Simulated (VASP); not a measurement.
**Pa: equation of state with PBE**

Crystal: Pa.

```
CELL_PARAMETERS angstrom
-1.96250 1.96250 1.61900
1.96250 -1.96250 1.61900
1.96250 1.96250 -1.61900
ATOMIC_POSITIONS crystal
Pa 0.00000 0.00000 0.00000
```

| Property | Result |
| --- | --- |
| Program | VASP 6.6.1 |
| Task | equation of state |
| Functional | PBE |
| Potentials or basis | VASP PAW PBE potentials, release 64 (Pa) |
| Cutoff | 520 eV |
| k mesh | 11 × 11 × 11 |
| Occupations | fermi-dirac, width 0.05 eV |
| Spin | no spin polarisation |
| Further INCAR settings | ALGO = Normal; EDIFF = 1e-07; NBANDS = 12 |

| Property | Result |
| --- | --- |
| Equilibrium volume | 24.80 Å³/atom |
| Bulk modulus at fixed shape and positions | 98 GPa |
| Pressure derivative of the bulk modulus | 3.6 |

Energy against volume, from the lowest point:
```
volume (Å³/atom)  energy (meV/atom)
          23.944               9.29
          24.443               1.36
          24.942               0.00
          25.441               4.67
          25.939              14.82
          26.438              29.96
```

All runs of the series together: 110 s on 1 thread of Intel(R) Xeon(R) 6975P-C (Granite Rapids), on a shared host.

Caveat: the cell was scaled at fixed shape and fractional positions, which overstates the stiffness of a crystal with free parameters, most of all of layers and chains.
